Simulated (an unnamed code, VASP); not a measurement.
## Ag (Silver): VASP beside the unnamed code

One calculation is typed for both programs; each brings its own data sets. How far apart do they land? The cell is taken from a series of runs on this material, whose earlier steps may have relaxed, scaled, displaced or heated it; both programs get it as it stands.

Program: the unnamed code. Level of theory: plane waves, with VASP 6.6.1 beside it; RPBE. Results are calculated unless marked as measured.

### Step 1. Starting point

The structure is cubic, space group Fm-3m (No. 225). The conventional cell has a = 4.085 Å, b = 4.085 Å, c = 4.085 Å, α = 90.00°, β = 90.00°, γ = 90.00°. Nearest to Ag lie 12 Ag at 2.89 Å.

### Step 2. VASP: relaxation of cell and atoms, RPBE

The relaxed volume is the usual yardstick between codes: in a stiff, nearly cubic crystal its relative difference is about their pressure difference at one cell divided by the bulk modulus.

Lines of VASP's logs that name or quote its potential files are left out.

The input, INCAR:

```
PREC = Accurate
ENCUT = 600
EDIFF = 1E-6
ISMEAR = 0
SIGMA = 0.1
LREAL = False
LASPH = True
NELM = 100
ALGO = Normal
ISIF = 3
LWAVE = False
LCHARG = False
GGA = RP
IBRION = 2
NSW = 100
EDIFFG = -0.05
```

The input, POSCAR:

```
Ag
1.0
    0.0000000000      2.0427500000      2.0427500000
    2.0427500000      0.0000000000      2.0427500000
    2.0427500000      2.0427500000      0.0000000000
Ag
1
Direct
    0.0000000000      0.0000000000      0.0000000000
```

The input, KPOINTS:

```
Automatic mesh
0
Gamma
  8 8 8
```

PAW data sets: Ag (PBE family, release 64).

Run with:

```console
mpirun -np 1 vasp_std > vasp.out
```

Numbers of over 12 decimals in the logs are rounded to 6 here.

Output:

```text
[banner, memory and clock lines left out]
POSCAR found type information on POSCAR Ag
 POSCAR found :  1 types and       1 ions
|                                                                             |
|                                                                             |
|     You enforced a specific xc type in the INCAR file but a different       |
|     [... a line on the potential file left out ...]
|     I HOPE YOU KNOW WHAT YOU ARE DOING!                                     |
|                                                                             |

 LDA part: xc-table for (Slater+PW92), standard interpolation
 POSCAR, INCAR and KPOINTS ok, starting setup
 FFT: planning ... GRIDC
 FFT: planning ... GRID_SOFT
 FFT: planning ... GRID
 WAVECAR not read
 entering main loop
N       E                     dE             d eps       ncg     rms          rms(c)
DAV:   1     0.488805229416E+02    0.48881E+02   -0.60754E+03   522   0.122E+03
DAV:   2    -0.194688977346E+01   -0.50827E+02   -0.49410E+02   539   0.220E+02
DAV:   3    -0.232820540551E+01   -0.38132E+00   -0.38125E+00   593   0.236E+01
DAV:   4    -0.232934089433E+01   -0.11355E-02   -0.11355E-02   611   0.119E+00
DAV:   5    -0.232934864326E+01   -0.77489E-05   -0.77502E-05   573   0.872E-02    0.516E+00
DAV:   6    -0.214016099336E+01    0.18919E+00   -0.85589E-01   530   0.102E+01    0.345E+00
DAV:   7    -0.213303560356E+01    0.71254E-02   -0.13375E-02   577   0.131E+00    0.189E+00
DAV:   8    -0.213105324721E+01    0.19824E-02   -0.96892E-04   558   0.347E-01    0.783E-02
DAV:   9    -0.213106339622E+01   -0.10149E-04   -0.87919E-06   616   0.303E-02    0.188E-02
DAV:  10    -0.213107388141E+01   -0.10485E-04   -0.82750E-06   559   0.397E-02    0.567E-03
DAV:  11    -0.213107337962E+01    0.50179E-06   -0.13241E-07   289   0.411E-03
   1 F= -.21310734E+01 E0= -.21295532E+01  d E =-.213107E+01
       N       E                     dE             d eps       ncg     rms          rms(c)
DAV:   1    -0.492630748312E+01   -0.27952E+01   -0.55607E+01   525   0.954E+01    0.133E+01
DAV:   2    -0.232075434187E+01    0.26056E+01   -0.83421E+00   524   0.309E+01    0.478E+00
DAV:   3    -0.218934280266E+01    0.13141E+00   -0.49031E-01   528   0.731E+00    0.365E+00
DAV:   4    -0.217180548123E+01    0.17537E-01   -0.22081E-02   555   0.181E+00    0.801E-01
DAV:   5    -0.216972626283E+01    0.20792E-02   -0.76827E-03   575   0.775E-01    0.478E-02
DAV:   6    -0.216977988479E+01   -0.53622E-04   -0.87718E-05   556   0.129E-01    0.172E-02
DAV:   7    -0.216978106609E+01   -0.11813E-05   -0.20631E-06   582   0.174E-02    0.230E-03
DAV:   8    -0.216978116666E+01   -0.10057E-06   -0.11149E-07   266   0.383E-03
   2 F= -.21697812E+01 E0= -.21689485E+01  d E =-.387078E-01
       N       E                     dE             d eps       ncg     rms          rms(c)
DAV:   1    -0.245598163991E+01   -0.28620E+00   -0.50189E+00   529   0.270E+01    0.344E+00
DAV:   2    -0.218105918277E+01    0.27492E+00   -0.14354E+00   527   0.126E+01    0.913E-01
DAV:   3    -0.217740674477E+01    0.36524E-02   -0.55027E-03   525   0.793E-01    0.582E-01
DAV:   4    -0.217606191454E+01    0.13448E-02   -0.21090E-03   554   0.421E-01    0.476E-02
DAV:   5    -0.217605977323E+01    0.21413E-05   -0.10112E-05   528   0.310E-02    0.292E-02
DAV:   6    -0.217606432015E+01   -0.45469E-05   -0.33234E-06   570   0.204E-02    0.218E-03
DAV:   7    -0.217606439196E+01   -0.71811E-07   -0.38056E-08   264   0.196E-03
   3 F= -.21760644E+01 E0= -.21750168E+01  d E =-.449910E-01
[... lines that VASP prints between these steps are left out, but for these:]
 reached required accuracy - stopping structural energy minimisation
```

Hardware: 1 MPI rank of an x86-64 processor (model not recorded), shared host.

From OUTCAR (step 2):

```text
 ion  position               nearest neighbor table
   1  0.000  0.000  0.000-

----------------------------------------------------------------------------------------

  volume of cell :      17.0481

  direct lattice vectors                    reciprocal lattice vectors
     0.000000000  2.042750000  2.042750000    -0.244768082  0.244768082  0.244768082
     2.042750000  0.000000000  2.042750000     0.244768082 -0.244768082  0.244768082
     2.042750000  2.042750000  0.000000000     0.244768082  0.244768082 -0.244768082

 Following reciprocal coordinates:
            Coordinates               Weight
  0.000000  0.000000  0.000000      1.000000
  0.125000  0.000000  0.000000      8.000000
  0.250000  0.000000  0.000000      8.000000
  0.375000  0.000000  0.000000      8.000000
  0.500000  0.000000  0.000000      4.000000
  0.125000  0.125000  0.000000      6.000000
  0.250000  0.125000  0.000000     24.000000
  0.375000  0.125000  0.000000     24.000000
  0.500000  0.125000  0.000000     24.000000
 -0.375000  0.125000  0.000000     24.000000
 -0.250000  0.125000  0.000000     24.000000
 -0.125000  0.125000  0.000000     12.000000
  0.250000  0.250000  0.000000      6.000000
  0.375000  0.250000  0.000000     24.000000
  0.500000  0.250000  0.000000     24.000000
 -0.375000  0.250000  0.000000     24.000000
 -0.250000  0.250000  0.000000     12.000000
  0.375000  0.375000  0.000000      6.000000
  0.500000  0.375000  0.000000     24.000000
 -0.375000  0.375000  0.000000     12.000000
  0.500000  0.500000  0.000000      3.000000
  0.375000  0.250000  0.125000     24.000000
  0.500000  0.250000  0.125000     48.000000
 -0.375000  0.250000  0.125000     24.000000
 [... further k-points ...]
   k-points           NKPTS =     29   k-points in BZ     NKDIM =     29   number of bands    NBANDS=      9
   number of dos      NEDOS =    301   number of ions     NIONS =      1
   total plane-waves  NPLWV =  13824
   dimension x,y,z NGX =    24 NGY =   24 NGZ =   24
   dimension x,y,z NGXF=    48 NGYF=   48 NGZF=   48
   ions per type =               1
[...]
k-point     5 :       0.5000    0.0000    0.0000
  band No.  band energies     occupation
      1       1.4787      2.00000
      2       2.7964      2.00000
      3       2.7964      2.00000
      4       4.3441      2.00000
      5       4.3441      2.00000
      6       7.1796      0.26787
      7      10.4260      0.00000
      8      22.2837      0.00000
      9      24.2291      0.00000

 k-point     6 :       0.1250    0.1250    0.0000
  band No.  band energies     occupation
      1       0.8350      2.00000
      2       2.6110      2.00000
      3       3.0117      2.00000
      4       3.0117      2.00000
      5       3.4947      2.00000
      6       3.7657      2.00000
      7      23.1034      0.00000
      8      24.3673      0.00000
      9      24.4856      0.00000

 k-point     7 :       0.2500    0.1250    0.0000
  band No.  band energies     occupation
      1       1.6108      2.00000
      2       2.4985      2.00000
      3       3.0585      2.00000
      4       3.1721      2.00000
      5       3.7209      2.00000
      6       3.9101      2.00000
      7      19.6107      0.00000
      8      23.1099      0.00000
      9      23.2732      0.00000

 [... further k-points ...]

------------------------ aborting loop because EDIFF is reached ----------------------------------------

  FORCE on cell =-STRESS in cart. coord.  units (eV):
  Direction    XX          YY          ZZ          XY          YZ          ZX
  --------------------------------------------------------------------------------------
  augment    91.96091    91.96091    91.96091     0.00000     0.00000     0.00000
  -------------------------------------------------------------------------------------
  Total        0.0125102      0.0125102      0.0125102     -0.0000000      0.0000000     -0.0000000
  in kB        1.0664236      1.0664236      1.0664236     -0.0000000      0.0000000     -0.0000000
  external PRESSURE =       1.0664236 kB  Pullay stress =       0.0000000 kB

 VOLUME and BASIS-vectors are now :
 -----------------------------------------------------------------------------
  energy-cutoff  :      600.00
  volume of cell :       18.80
      direct lattice vectors                 reciprocal lattice vectors
     0.000000000  2.110272755  2.110272755    -0.236936196  0.236936196  0.236936196
     2.110272755  0.000000000  2.110272755     0.236936196 -0.236936196  0.236936196
     2.110272755  2.110272755  0.000000000     0.236936196  0.236936196 -0.236936196

 POSITION                                       TOTAL-FORCE (eV/Angst)
 -----------------------------------------------------------------------------------
      0.00000      0.00000      0.00000         0.000000     -0.000000      0.000000
 -----------------------------------------------------------------------------------
    total drift:                               -0.000000      0.000000      0.000000

  FREE ENERGIE OF THE ION-ELECTRON SYSTEM (eV)
  ---------------------------------------------------
  free  energy   TOTEN  =        -2.1760643920 eV

  energy  without entropy=       -2.1739691809  energy(sigma->0) =       -2.17501679

 reached required accuracy - stopping structural energy minimisation

[... 17 further parts left out ...]
```

CONTCAR:

```
Ag
   1.00000000000000
     0.0000000000000000    2.1102727553852851    2.1102727553852851
     2.1102727553852851    0.0000000000000000    2.1102727553852851
     2.1102727553852851    2.1102727553852851    0.0000000000000000
  Ag
     1
Direct
     0.0000000000000000    0.0000000000000000    0.0000000000000000
```

### Step 3. The unnamed code: relaxation of cell and atoms, RPBE

The unnamed code runs on its default PAW (the set named soft_2) files.

The same cell, functional, mesh and smearing now go to the unnamed code, which takes its cutoff from its data sets.

The input, input.yaml:

```yaml
crystal:
  lattice:
    - [0.0, 2.04275, 2.04275]
    - [2.04275, 0.0, 2.04275]
    - [2.04275, 2.04275, 0.0]
  atoms:
    - { symbol: Ag, position: [0.0, 0.0, 0.0] }
kpoints:
  mp_grid: { grid: [8, 8, 8] }
hamiltonian:
  xc: rpbe
scf:
  occupations: { method: gaussian, width: 0.1 }
output:
  forces: true
  stress: true
  eigenvalues: true
relax:
  adjacent_minimum: "off"
  f_tol: 0.05
  max_steps: 80
  cell: { stress_tol: 0.5 }
```

Run with:

```console
dft run input.yaml --threads 4 --pin off --max-ram 7168MiB --backend cpu --events-out ev --progress --plain --runs-dir out
```

Output:

```text
The last accepted step is kept in <dir> (removed where the run ends without a failure and the disk answers)
Engine: dft, x86_64-unknown-linux-gnu
Pseudopotentials: kind: paw
Pseudopotential: Ag, paw, valence charge 19, recommended cutoff 420 eV (normal), Ag.paw
Functional definition: RPBE
  parameter kappa = 0.804
  parameter beta = 0.066725
  exchange = rpbe_x(kappa = kappa, mu = beta*pi^2/3)
  correlation = pbe_c(beta = beta)
Crystal: 1 atoms, lattice volume = 17.048 Å³
Basis set: ecut = 420 eV, 331 PW (Γ), exchange–correlation on 40×40×40 points (8 copies of the dense FFT grid, shifted against one another)
Bands: 14, of which v1, the nominal top of the filled ones, is band 10 counted from 1 (9 counted from 0)
Symmetry: 48 space group operations
Space group: Fm-3m (ITA 225), of the structure as read, at distance tolerance 2.6e-5 Å
k-points: 29 of 512
Non-local potential: Ag, projectors of the file, l = 0: 3, l = 1: 2, l = 2: 2, l = 3: 1
PAW form: soft (Blöchl's): semilocal exchange-correlation on the pseudo side does not see the compensation charge
PAW frozen core: Ag, regenerated for the run's functional, and the local potential with it (the file was generated under x = pbe(κ = 0.804, μ = 0.219515), c = pbe(β = 0.066725))
PAW one-centre angular grid: Ag, 590 points (default); XC on 64 Gauss nodes
Initial density: superposition of atomic densities (neutral atoms: chi_scale 0, normalization atom), corrected by the library's trained network
Initial wavefunctions: pseudopotential atomic-orbital guess
Functional: x = rpbe, c = pbe(β = 0.066725)
SCF iter   1: F=—  HF=-7598.474446 eV  |F-HF|=—  |Δ(HF+E_count)|=         —  Δρ=5.84e-3  dr2=5.27e-3  ethr=1.77e-3  ⟨swp⟩=4.5  Hψ=2007  notcnv=0
preconditioner: auto → none  [insulator: Δε(μ)=0.502 eV  Ē_g=16.358 eV  σ=0.100 eV  W_gap=0.85  n_scr=8 (ndim 8)  ℏωp=29.8 eV  f_vac=0.000  D(μ)=0.61/eV (n_scr^D=0)  ε∞_Penn≈4.3]
SCF iter   2: F=—  HF=-7598.473493 eV  |F-HF|=—  |Δ(HF+E_count)|=   9.54e-4  Δρ=2.87e-3  dr2=8.55e-4  ethr=2.77e-5  ⟨swp⟩=2.8  Hψ=888  notcnv=0
SCF iter   3: F=—  HF=-7598.473245 eV  |F-HF|=—  |Δ(HF+E_count)|=   2.48e-4  Δρ=7.81e-4  dr2=2.80e-5  ethr=4.50e-6  ⟨swp⟩=2.1  Hψ=555  notcnv=0
SCF iter   4: F=—  HF=-7598.473274 eV  |F-HF|=—  |Δ(HF+E_count)|=   2.85e-5  Δρ=4.41e-5  dr2=1.24e-7  ethr=1.47e-7  ⟨swp⟩=2.2  Hψ=616  notcnv=0
iter 5 did not close the SCF: its close was put off for the readings that it lacked (scf_convergence_deferred on its scf_iter line)
SCF iter   5: F=-7598.473274 eV  HF=-7598.473274 eV  |F-HF|=6.88e-10  |Δ(HF+E_count)|=   3.73e-7  Δρ=7.21e-6  dr2=4.74e-9  ethr=6.51e-10  ⟨swp⟩=2.0  Hψ=572  notcnv=0
SCF iter   6: F=-7598.473274 eV  HF=-7598.473274 eV  |F-HF|=9.09e-13  |Δ(HF+E_count)|=   1.55e-9  Δρ=4.96e-7  dr2=2.20e-11  ethr=2.50e-11  ⟨swp⟩=2.7  Hψ=1312  notcnv=0
SCF 1 converged in 6 iterations: F = -7598.473274 eV  dr2 = 2.20e-11
  greatest PAW one-centre occupation: 1.000 electrons in one spin orbital (limit 2), on the Ag atom at site 0 (counted from 0), in its partial waves of l = 0
relax step   1: F+E_penalty+E_count = -7598.47327407 eV  Δ(F+E_penalty+E_count) = +0.000e0 eV  max|allowed force component| = 0.000e0 eV/Å  Δτ_max = 0.0000 Å  P = +9.407 GPa  Ω = 17.048 Å³  (6 SCF iters, dr2 threshold 1.00e-7 eV, accepted)
[...]
relax step   2: F+E_penalty+E_count = -7598.51184862 eV  Δ(F+E_penalty+E_count) = -3.857e-2 eV  max|allowed force component| = 0.000e0 eV/Å  Δτ_max = 0.0000 Å  P = -2.657 GPa  Ω = 19.665 Å³  energy of the carried Pulay correction = -1.186e-3 eV  (6 SCF iters, dr2 threshold 1.00e-7 eV, accepted)
[...]
relax step   3: F+E_penalty+E_count = -7598.51877855 eV  Δ(F+E_penalty+E_count) = -6.930e-3 eV  max|allowed force component| = 0.000e0 eV/Å  Δτ_max = 0.0000 Å  P = -0.594 GPa  Ω = 19.022 Å³  energy of the carried Pulay correction = -9.104e-4 eV  (5 SCF iters, dr2 threshold 1.00e-7 eV, accepted)
[...]
relax step   4: F+E_penalty+E_count = -7598.51916258 eV  Δ(F+E_penalty+E_count) = -3.840e-4 eV  max|allowed force component| = 0.000e0 eV/Å  Δτ_max = 0.0000 Å  P = +0.046 GPa  Ω = 18.845 Å³  energy of the carried Pulay correction = -8.327e-4 eV  (4 SCF iters, dr2 threshold 1.00e-7 eV, accepted)
[...]
relax step   5: F+E_penalty+E_count = -7598.51975052 eV  Δ(F+E_penalty+E_count) = -5.879e-4 eV  max|allowed force component| = 0.000e0 eV/Å  Δτ_max = 0.0000 Å  P = +0.004 GPa  Ω = 18.845 Å³  stress off target by 4.28e-3 GPa  SCF on the basis re-selected at this cell (its energy is not comparable with the rows above)  (5 SCF iters)
basis re-selected at this cell: Δ(F+E_penalty+E_count) = -5.879e-4 eV, ΔP = -0.041 GPa vs the last step (what re-selecting the basis moved, of the pressure what is left beyond the Pulay correction that the steps carried, after the strain that the cell walked since its last selection, with what the two solves' SCF thresholds leave and, on support functions, any second-order correction that the steps lacked; it is no measure of the basis error at this ecutwfc). This SCF's stress stands 4.28e-3 GPa from its target on what of the cell is left free (relax.cell.stress_tol is 5.00e-1 GPa) and its largest allowed force component is 0.00e0 eV/Å (relax.f_tol is 5.00e-2 eV/Å): [rest of the remark cut]
SCF converged after 5 iterations
Free energy (F): -7598.519751 eV
Harris-Foulkes:  -7598.519751 eV  (|F-HF|=1.91e-11)
Internal energy: -7598.517594 eV  (E = F + TS)
E sigma→0 (E₀):  -7598.518672 eV
Entropy (-TS):   -0.002156 eV (-2.156 meV/atom)
Fermi energy:    15.160239 eV
--- Per-component energies (eV) ---
  E_band       = -267.219830
  E_kinetic    = 526.679876
  E_local      = -2349.626024  (includes V_loc(G=0)·N_el)
  E_nonlocal   = 79.385405
  E_hartree    = 1061.064708
  E_xc         = -184.640186
  E_vxc        = -234.112579  (∫ρ·V_xc dr)
  E_paw        = -3910.258852  (= ΣΔE_a)
  E_vpaw       = -411.676391  (= ΣTr[D̂ρ^β])
  E_aug_tail   = 0.000324  (compensation charges beyond the density's cutoff)
  E_ewald      = -2821.012211
  E_core_change = -0.110634  (= ΣΔE_core)
  E_smearing   = -0.002156  (= −TS)
  E_closure    = -0.000000  (closes the sum)
  Σ components = -7598.519751   (vs F -7598.519751, Δ=0.00e0)
--- Forces (eV/Å), atoms counted from 1 ---
  atom   1  Ag    -0.00000000     0.00000000     0.00000000
  max |Σ_I F_I| component: 3.49e-32 eV/Å
--- Stress (GPa, compression-positive) ---
        0.004284      -0.000000       0.000000
       -0.000000       0.004284       0.000000
        0.000000      -0.000000       0.004284
  P = ⅓ Tr σ = 0.0043 GPa (0.043 kbar)
--- Band table (eV; the first three rows and the last of 29) ---
  k-point 0: bands = [... 6 lower, 10.8966, 10.8966, 11.7597, 11.7597, 31.0114, 34.0583, 34.0583, 34.0583]
  k-point 1: bands = [... 6 lower, 10.9967, 10.9967, 11.7328, 11.7328, 30.2004, 31.8904, 34.0815, 34.0815]
  k-point 2: bands = [... 6 lower, 11.0665, 11.1761, 11.8692, 11.8692, 25.7713, 31.4667, 33.7462, 33.7462]
  k-point 28: bands = [... 6 lower, 10.6865, 11.7791, 12.6026, 20.9718, 20.9718, 21.7251, 23.0074, 36.9278]
--- Relaxed structure (4 steps of the walk, 4 accepted, 1 SCFs on fresh bases) ---
  F+E_penalty+E_count = -7598.51975052 eV   max|allowed force component| = 0.000e0 eV/Å   (the final SCF, on the basis selected at the relaxed cell)
  cell:  # Å, volume = 18.8448 Å³
    - [0, 2.112128, 2.112128]
    - [2.112128, 0, 2.112128]
    - [2.112128, 2.112128, 0]
  atoms:
    - { symbol: Ag, position: [0.0, 0.0, 0.0] }
```

Run time: 0.97 s. Hardware: 4 threads of AMD EPYC 7R43 (Zen 3), shared host; peak memory 0.33 GiB.

### Step 4. Comparison

Known differences besides the potentials themselves: the data sets hold 19 valence electrons in the unnamed code (on its default PAW (the set named soft_2) files) and 11 in VASP; the cutoff is 420 eV in the unnamed code and 600 eV in VASP; the unnamed code makes its cores anew for this functional, VASP keeps those of its PBE data sets; the unnamed code adds a Pulay correction to the stress that steers its cell, VASP none. Total energies have different zeros and are not compared.

Compared:

```csv
quantity,unnamed code,VASP,difference
volume (Å³),18.84,18.80,+0.26 %
"edge a after relaxation, in the typed setting (Å)",2.987,2.984,+0.09 %
```

### Step 5. What came out

| Item | Value |
| --- | --- |
| difference in volume (relaxation of cell and atoms, RPBE) | 0.26 % |

The difference in volume is 0.26 % (relaxation of cell and atoms, RPBE), within the 1.2 % picked in this series as the mark of a large difference, as far as the stopping tolerances let one tell. The data sets hold unlike numbers of valence electrons (19 in the unnamed code and 11 in VASP), so part of the differences may come from the potentials. Such differences can come from data sets, numerical settings and the points named under the comparisons, not from the functional's error against experiment.

[Lines on the potential files, build, host, timing and source positions are cut from VASP's logs without a mark.]

[Logs are printed without paths, hosts, clocks, repeated set-up lines and the standing remarks that a program may print on its own settings, such as how far it seeks lower states.]

[Hosts, paths, dates, database ids (printed as entryN), source tags and the programs' standing remarks are cut or masked in the printed files.]

[VASP runs that did not converge can be left out without a line of their own.]
